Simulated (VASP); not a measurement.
# LuSi2 in VASP: further runs

The runs below take LuSi2 through single point, with PBEsol.

Everything below comes from runs of VASP 6.6.1. Logs are shortened: lines on timing, memory, paths and dates and some standing lists are left out, and cuts for length are marked.

## (1) The cell of the first run

The structure is hexagonal, space group P6/mmm (No. 191). Conventional cell: a = 4.089 Å, b = 4.089 Å, c = 3.796 Å, α = 90.00°, β = 90.00°, γ = 120.00°. Lu (site symmetry 6/mmm) has 12 Si at 3.03 Å and 8 Lu at 3.80 to 4.09 Å within 4.1 Å. Within 3.1 Å of Si (site symmetry -6m2) lie 3 Si at 2.36 Å and 6 Lu at 3.03 Å.

## (2) Single point, PBEsol

File INCAR:

```
PREC = Accurate
ENCUT = 520
EDIFF = 1E-7
ISMEAR = -1
SIGMA = 0.05
LREAL = F
LASPH = T
NELM = 80
ALGO = Normal
ISIF = 2
LWAVE = F
LCHARG = F
GGA = PS
NBANDS = 24
```

File KPOINTS:

```
Automatic mesh
0
Gamma
  9 9 8
```

File POSCAR:

```
LuSi2
1.0
    4.0893360604      0.0000000000      0.0000000000
   -2.0446680302      3.5414689129      0.0000000000
    0.0000000000      0.0000000000      3.7962180000
Lu Si
1 2
Direct
    0.0000000000      0.0000000000      0.0000000000
    0.3333333333      0.6666666667      0.5000000000
    0.6666666667      0.3333333333      0.5000000000
```

Potentials or basis: VASP PAW PBE potentials, release 64 (Lu, Si).

Launch:

```bash
cat potpaw_PBE.64/Lu/POTCAR potpaw_PBE.64/Si/POTCAR > POTCAR
mpirun -np 1 vasp_std > vasp.out
```

OUTCAR:

```text
PREC = Accurate
   ENCUT = 520
   EDIFF = 1E-7
   ISMEAR = -1
   LREAL = F
   LASPH = T
   NELM = 80
   ISIF = 2
   GGA = PS

 ion  position               nearest neighbor table
   1  0.000  0.000  0.000-   2 3.03   3 3.03   2 3.03   3 3.03   2 3.03   2 3.03   3 3.03   3 3.03
                             3 3.03   3 3.03   2 3.03   2 3.03
   2  0.333  0.667  0.500-   3 2.36   3 2.36   3 2.36   1 3.03   1 3.03   1 3.03   1 3.03   1 3.03
                             1 3.03
   3  0.667  0.333  0.500-   2 2.36   2 2.36   2 2.36   1 3.03   1 3.03   1 3.03   1 3.03   1 3.03
                             1 3.03

  LATTYP: Found a hexagonal cell.
 ALAT       =     4.0893360604
 C/A-ratio  =     0.9283213568

  Lattice vectors:

 A1 = (   4.0893360604,   0.0000000000,   0.0000000000)
 A2 = (  -2.0446680302,   3.5414689129,   0.0000000000)
 A3 = (   0.0000000000,   0.0000000000,   3.7962180000)

Analysis of symmetry for initial positions (statically):
=====================================================================
 Subroutine PRICEL returns:
 Original cell was already a primitive cell.

 Routine SETGRP: Setting up the symmetry group for a
 hexagonal supercell.

 Subroutine GETGRP returns: Found 24 space group operations
 (whereof 24 operations were pure point group operations)
 out of a pool of 24 trial point group operations.

The static configuration has the point symmetry D_6h.

Analysis of symmetry for dynamics (positions and initial velocities):
=====================================================================
 Subroutine PRICEL returns:
 Original cell was already a primitive cell.

 Routine SETGRP: Setting up the symmetry group for a
 hexagonal supercell.

 Subroutine GETGRP returns: Found 24 space group operations
 (whereof 24 operations were pure point group operations)
 out of a pool of 24 trial point group operations.

The dynamic configuration has the point symmetry D_6h.

 Subroutine INISYM returns: Found 24 space group operations
 (whereof 24 operations are pure point group operations),
 and found     1 'primitive' translations

----------------------------------------------------------------------------------------

                                     Primitive cell

  volume of cell :      54.9778

  direct lattice vectors                    reciprocal lattice vectors
     4.089336060  0.000000000  0.000000000     0.244538474  0.141184354  0.000000000
    -2.044668030  3.541468913  0.000000000     0.000000000  0.282368708  0.000000000
[... 80 lines left out ...]
   ICHARG =      2    charge: 1-file 2-atom 10-const
   ISPIN  =      1    spin polarized calculation?
   LNONCOLLINEAR =      F non collinear calculations
   LSORBIT =      F    spin-orbit coupling
   LASPH  =      T    aspherical Exc in radial PAW
   ENCUT  =  520.0 eV  38.22 Ry    6.18 a.u.   7.60  7.60  7.06*2*pi/ulx,y,z
   NELM   =     80;   NELMIN=  2; NELMDL= -5     # of ELM steps
   EDIFF  = 0.1E-06   stopping-criterion for ELM
   LREAL  =      F    real-space projection
   EDIFFG = 0.1E-05   stopping-criterion for IOM
   NSW    =      0    number of steps for IOM
   IBRION =     -1    ionic relax: 0-MD 1-quasi-New 2-CG
   NFREE  =      0    steps in history (QN), initial steepest desc. (CG)
   ISIF   =      2    stress and relaxation
   ISYM   =      2    0-nonsym 1-usesym 2-fastsym
   POTIM  = 0.5000    time-step for ionic-motion
   TEBEG  =    0.0;   TEEND  =   0.0 temperature during run
   PSTRESS=    0.0 pullay stress
   NELECT =      33.0000    total number of electrons
   NUPDOWN=      -1.0000    fix difference up-down
   EMIN   =  10.00;   EMAX   =-10.00  energy-range for DOS
   EFERMI =   0.00;   METHOD = LEGACY
   ISMEAR =    -1;   SIGMA  =   0.05  broadening in eV -4-tet -1-fermi 0-gaus
   EFERMI_NEDOS =   21; number of points for ismear=-14 and -15
   IALGO  =     38    algorithm
   IMIX   =      4    mixing-type and parameters
     AMIX     =   0.40;   BMIX     =  1.00
     AMIX_MAG =   1.60;   BMIX_MAG =  1.00
  volume/ion in A,a.u.               =      18.33       123.67
  Fermi-wavevector in a.u.,A,eV,Ry     =   1.380968  2.609652 25.947306  1.907073
  Thomas-Fermi vector in A             =   2.505796
   LORBIT       =      0    0 simple, 1 ext, 2 COOP (PROOUT), +10 PAW based schemes
   GGA     = PS    functional components
   LHFCALC =     F    Hartree Fock is set to
   AEXX    =    0.0000 exact exchange contribution
   IVDW    =     0    specifies the selected vdW correction
   LEPSILON=     F    determine dielectric tensor
   LRPA    =     F    only Hartree local field effects (RPA)
 non-spin polarized calculation
  energy-cutoff  :      520.00
  volume of cell :       54.98
 maximum number of plane-waves:      1506
   NGX = 15   NGY = 15   NGZ = 15

 number of electron      33.0000003 magnetization

 Free energy of the ion-electron system (eV)
  ---------------------------------------------------
  ext. energy  EPLUGINS =         0.00000000
  ---------------------------------------------------
  free energy    TOTEN  =       -17.91643645 eV

  energy without entropy =      -17.90238469  energy(sigma->0) =      -17.90941057

 E-fermi :   6.6005     XC(G=0): -11.2431

 val. band max:        6.5992486676   @ k =   0.2222   0.1111   0.3750
 cond. band min:       6.6046608372   @ k =   0.2222   0.1111   0.2500
 fundamental gap:      0.0054121696
 Fermi energy:         6.6004986485

 k-point     1 :       0.0000    0.0000    0.0000
  band No.  band energies     occupation
      1     -49.7585      2.00000
      2     -20.4363      2.00000
      3     -20.4363      2.00000
      4     -20.3725      2.00000
      5      -5.7782      2.00000
      6       1.3796      2.00000
[... 637 lines left out ...]
     23      12.9734      0.00000
     24      13.6587      0.00000

 [... further k-points ...]
[... 5 lines left out ...]
  --------------------------------------------------------------------------------------
  -------------------------------------------------------------------------------------
  Total       -0.9771957     -0.9771957     -1.4893813      0.0000000      0.0000000      0.0000000
  in kB      -28.4776889    -28.4776889    -43.4039348      0.0000000      0.0000000      0.0000000
  external PRESSURE =     -33.4531042 kB  Pullay stress =       0.0000000 kB

 VOLUME and BASIS-vectors are now :
 -----------------------------------------------------------------------------
  energy-cutoff  :      520.00
  volume of cell :       54.98
      direct lattice vectors                 reciprocal lattice vectors
     4.089336060  0.000000000  0.000000000     0.244538474  0.141184354  0.000000000
    -2.044668030  3.541468913  0.000000000     0.000000000  0.282368708  0.000000000
     0.000000000  0.000000000  3.796218000     0.000000000  0.000000000  0.263420067

 POSITION                                       TOTAL-FORCE (eV/Angst)
 -----------------------------------------------------------------------------------
      0.00000      0.00000      0.00000        -0.000000      0.000000      0.000000
     -0.00000      2.36098      1.89811         0.000000      0.000000      0.000000
      2.04467      1.18049      1.89811         0.000000     -0.000000      0.000000
 -----------------------------------------------------------------------------------
    total drift:                                0.000000     -0.000000      0.000000

  FREE ENERGIE OF THE ION-ELECTRON SYSTEM (eV)
  ---------------------------------------------------
  free  energy   TOTEN  =       -17.9164364548 eV

  energy  without entropy=      -17.9023846929  energy(sigma->0) =      -17.90941057
```

OSZICAR:

```text
N       E                     dE             d eps       ncg     rms          rms(c)
DAV:   1     0.138143063031E+03    0.13814E+03   -0.12723E+04  3968   0.401E+03
DAV:   2    -0.691509246266E+01   -0.14506E+03   -0.13783E+03  3480   0.470E+02
DAV:   3    -0.178579962132E+02   -0.10943E+02   -0.10715E+02  3464   0.782E+01
DAV:   4    -0.183074951613E+02   -0.44950E+00   -0.44835E+00  4144   0.144E+01
DAV:   5    -0.183217972376E+02   -0.14302E-01   -0.14299E-01  3880   0.247E+00    0.750E+00
DAV:   6    -0.179765521093E+02    0.34525E+00   -0.83489E-01  4872   0.282E+01    0.404E+00
DAV:   7    -0.179221432249E+02    0.54409E-01   -0.22333E-01  3888   0.359E+00    0.117E+00
DAV:   8    -0.179165895371E+02    0.55537E-02   -0.25930E-02  4560   0.148E+00    0.216E-01
DAV:   9    -0.179164174962E+02    0.17204E-03   -0.15860E-03  4360   0.382E-01    0.107E-01
DAV:  10    -0.179164412076E+02   -0.23711E-04   -0.27991E-04  4480   0.198E-01    0.282E-02
DAV:  11    -0.179164364114E+02    0.47962E-05   -0.34459E-05  4312   0.609E-02    0.132E-02
DAV:  12    -0.179164367598E+02   -0.34843E-06   -0.35523E-06  4544   0.217E-02    0.407E-03
DAV:  13    -0.179164365490E+02    0.21083E-06   -0.46135E-07  3776   0.685E-03    0.153E-03
DAV:  14    -0.179164364548E+02    0.94184E-07   -0.30413E-08  2216   0.268E-03
   1 F= -.17916436E+02 E0= -.17909411E+02  d E =-.140518E-01
```

stdout:

```text
POSCAR found type information on POSCAR LuSi
 POSCAR found :  2 types and       3 ions
 scaLAPACK will be used
 -----------------------------------------------------------------------------
|                                                                             |
|                                                                             |
|     You enforced a specific xc type in the INCAR file but a different       |
|     I HOPE YOU KNOW WHAT YOU ARE DOING!                                     |
|                                                                             |
 -----------------------------------------------------------------------------

 LDA part: xc-table for (Slater+PW92), standard interpolation
 POSCAR, INCAR and KPOINTS ok, starting setup
 FFT: planning ... GRIDC
 FFT: planning ... GRID_SOFT
 FFT: planning ... GRID
 WAVECAR not read
 entering main loop
```

Wall time 80 s (1 thread of Oxide Virtual Turin-like, shared host); peak memory 0.19 GiB.

What came out:

* Free energy: -17.9164 eV
* Pressure: -3.3 GPa
* Band gap on the k mesh: zero (an odd number of electrons rules out a gap without spin polarisation)

Caveat: the cell stands under tension; the PAW data sets were made with another functional, which shifts forces and pressure a little; spin-orbit coupling is left out, which moves the levels of the heavy elements.

## (3) Single point, PBEsol (shortest bond scaled by 0.94)

File INCAR:

```
PREC = Accurate
ENCUT = 520
EDIFF = 1E-6
ISMEAR = -1
SIGMA = 0.05
LREAL = False
LASPH = True
NELM = 80
ALGO = Normal
ISIF = 2
LWAVE = False
LCHARG = False
GGA = PS
NBANDS = 24
```

File KPOINTS:

```
regular mesh
0
Gamma
  9 9 8
```

File POSCAR:

```
LuSi2
1.0
    4.0893360604      0.0000000000      0.0000000000
   -2.0446680302      3.5414689129      0.0000000000
    0.0000000000      0.0000000000      3.7962180000
Lu Si
1 2
Direct
    0.0000000000      0.0000000000      0.0000000000
    0.3133333333      0.6566666667      0.5000000000
    0.6866666667      0.3433333333      0.5000000000
```

Potentials or basis: VASP PAW PBE potentials, release 64 (Lu, Si).

Launch:

```bash
cat potpaw_PBE.64/Lu/POTCAR potpaw_PBE.64/Si/POTCAR > POTCAR
mpirun -np 1 vasp_std > vasp.out
```

It took 90 s on 1 thread of Oxide Virtual Turin-like, shared host; peak memory 0.26 GiB.

It converged, with:

- Free energy: -17.8239 eV
- Pressure: -2.2 GPa
- Largest force: 1.418 eV/Å
- Band gap on the k mesh: zero (an odd number of electrons rules out a gap without spin polarisation)

Forces in eV/Å, atoms in the order of the input:
```
Lu   0.000  0.000  0.000
Si   1.228  0.709  0.000
Si  -1.228 -0.709  0.000
```

Stress tensor (GPa, compression positive):
```
 0.53  3.29  0.00
 3.29 -3.27  0.00
 0.00  0.00 -3.94
```

Levels at points of the mesh, in eV from the Fermi level:
```
           k point  band 15  band 16  band 17  band 18  band 19  band 20
(0.00, 0.00, 0.00)    -1.77    -1.31    -1.29     0.50     1.40     2.82
(0.00, 0.00, 0.50)    -1.86    -1.60    -0.91    -0.08     0.53     0.71
```

Caveat: the cell differs from its parent crystal (shortest bond scaled by 0.94); the PAW data sets were made with another functional, which shifts forces and pressure a little; spin-orbit coupling is left out, which moves the levels of the heavy elements.
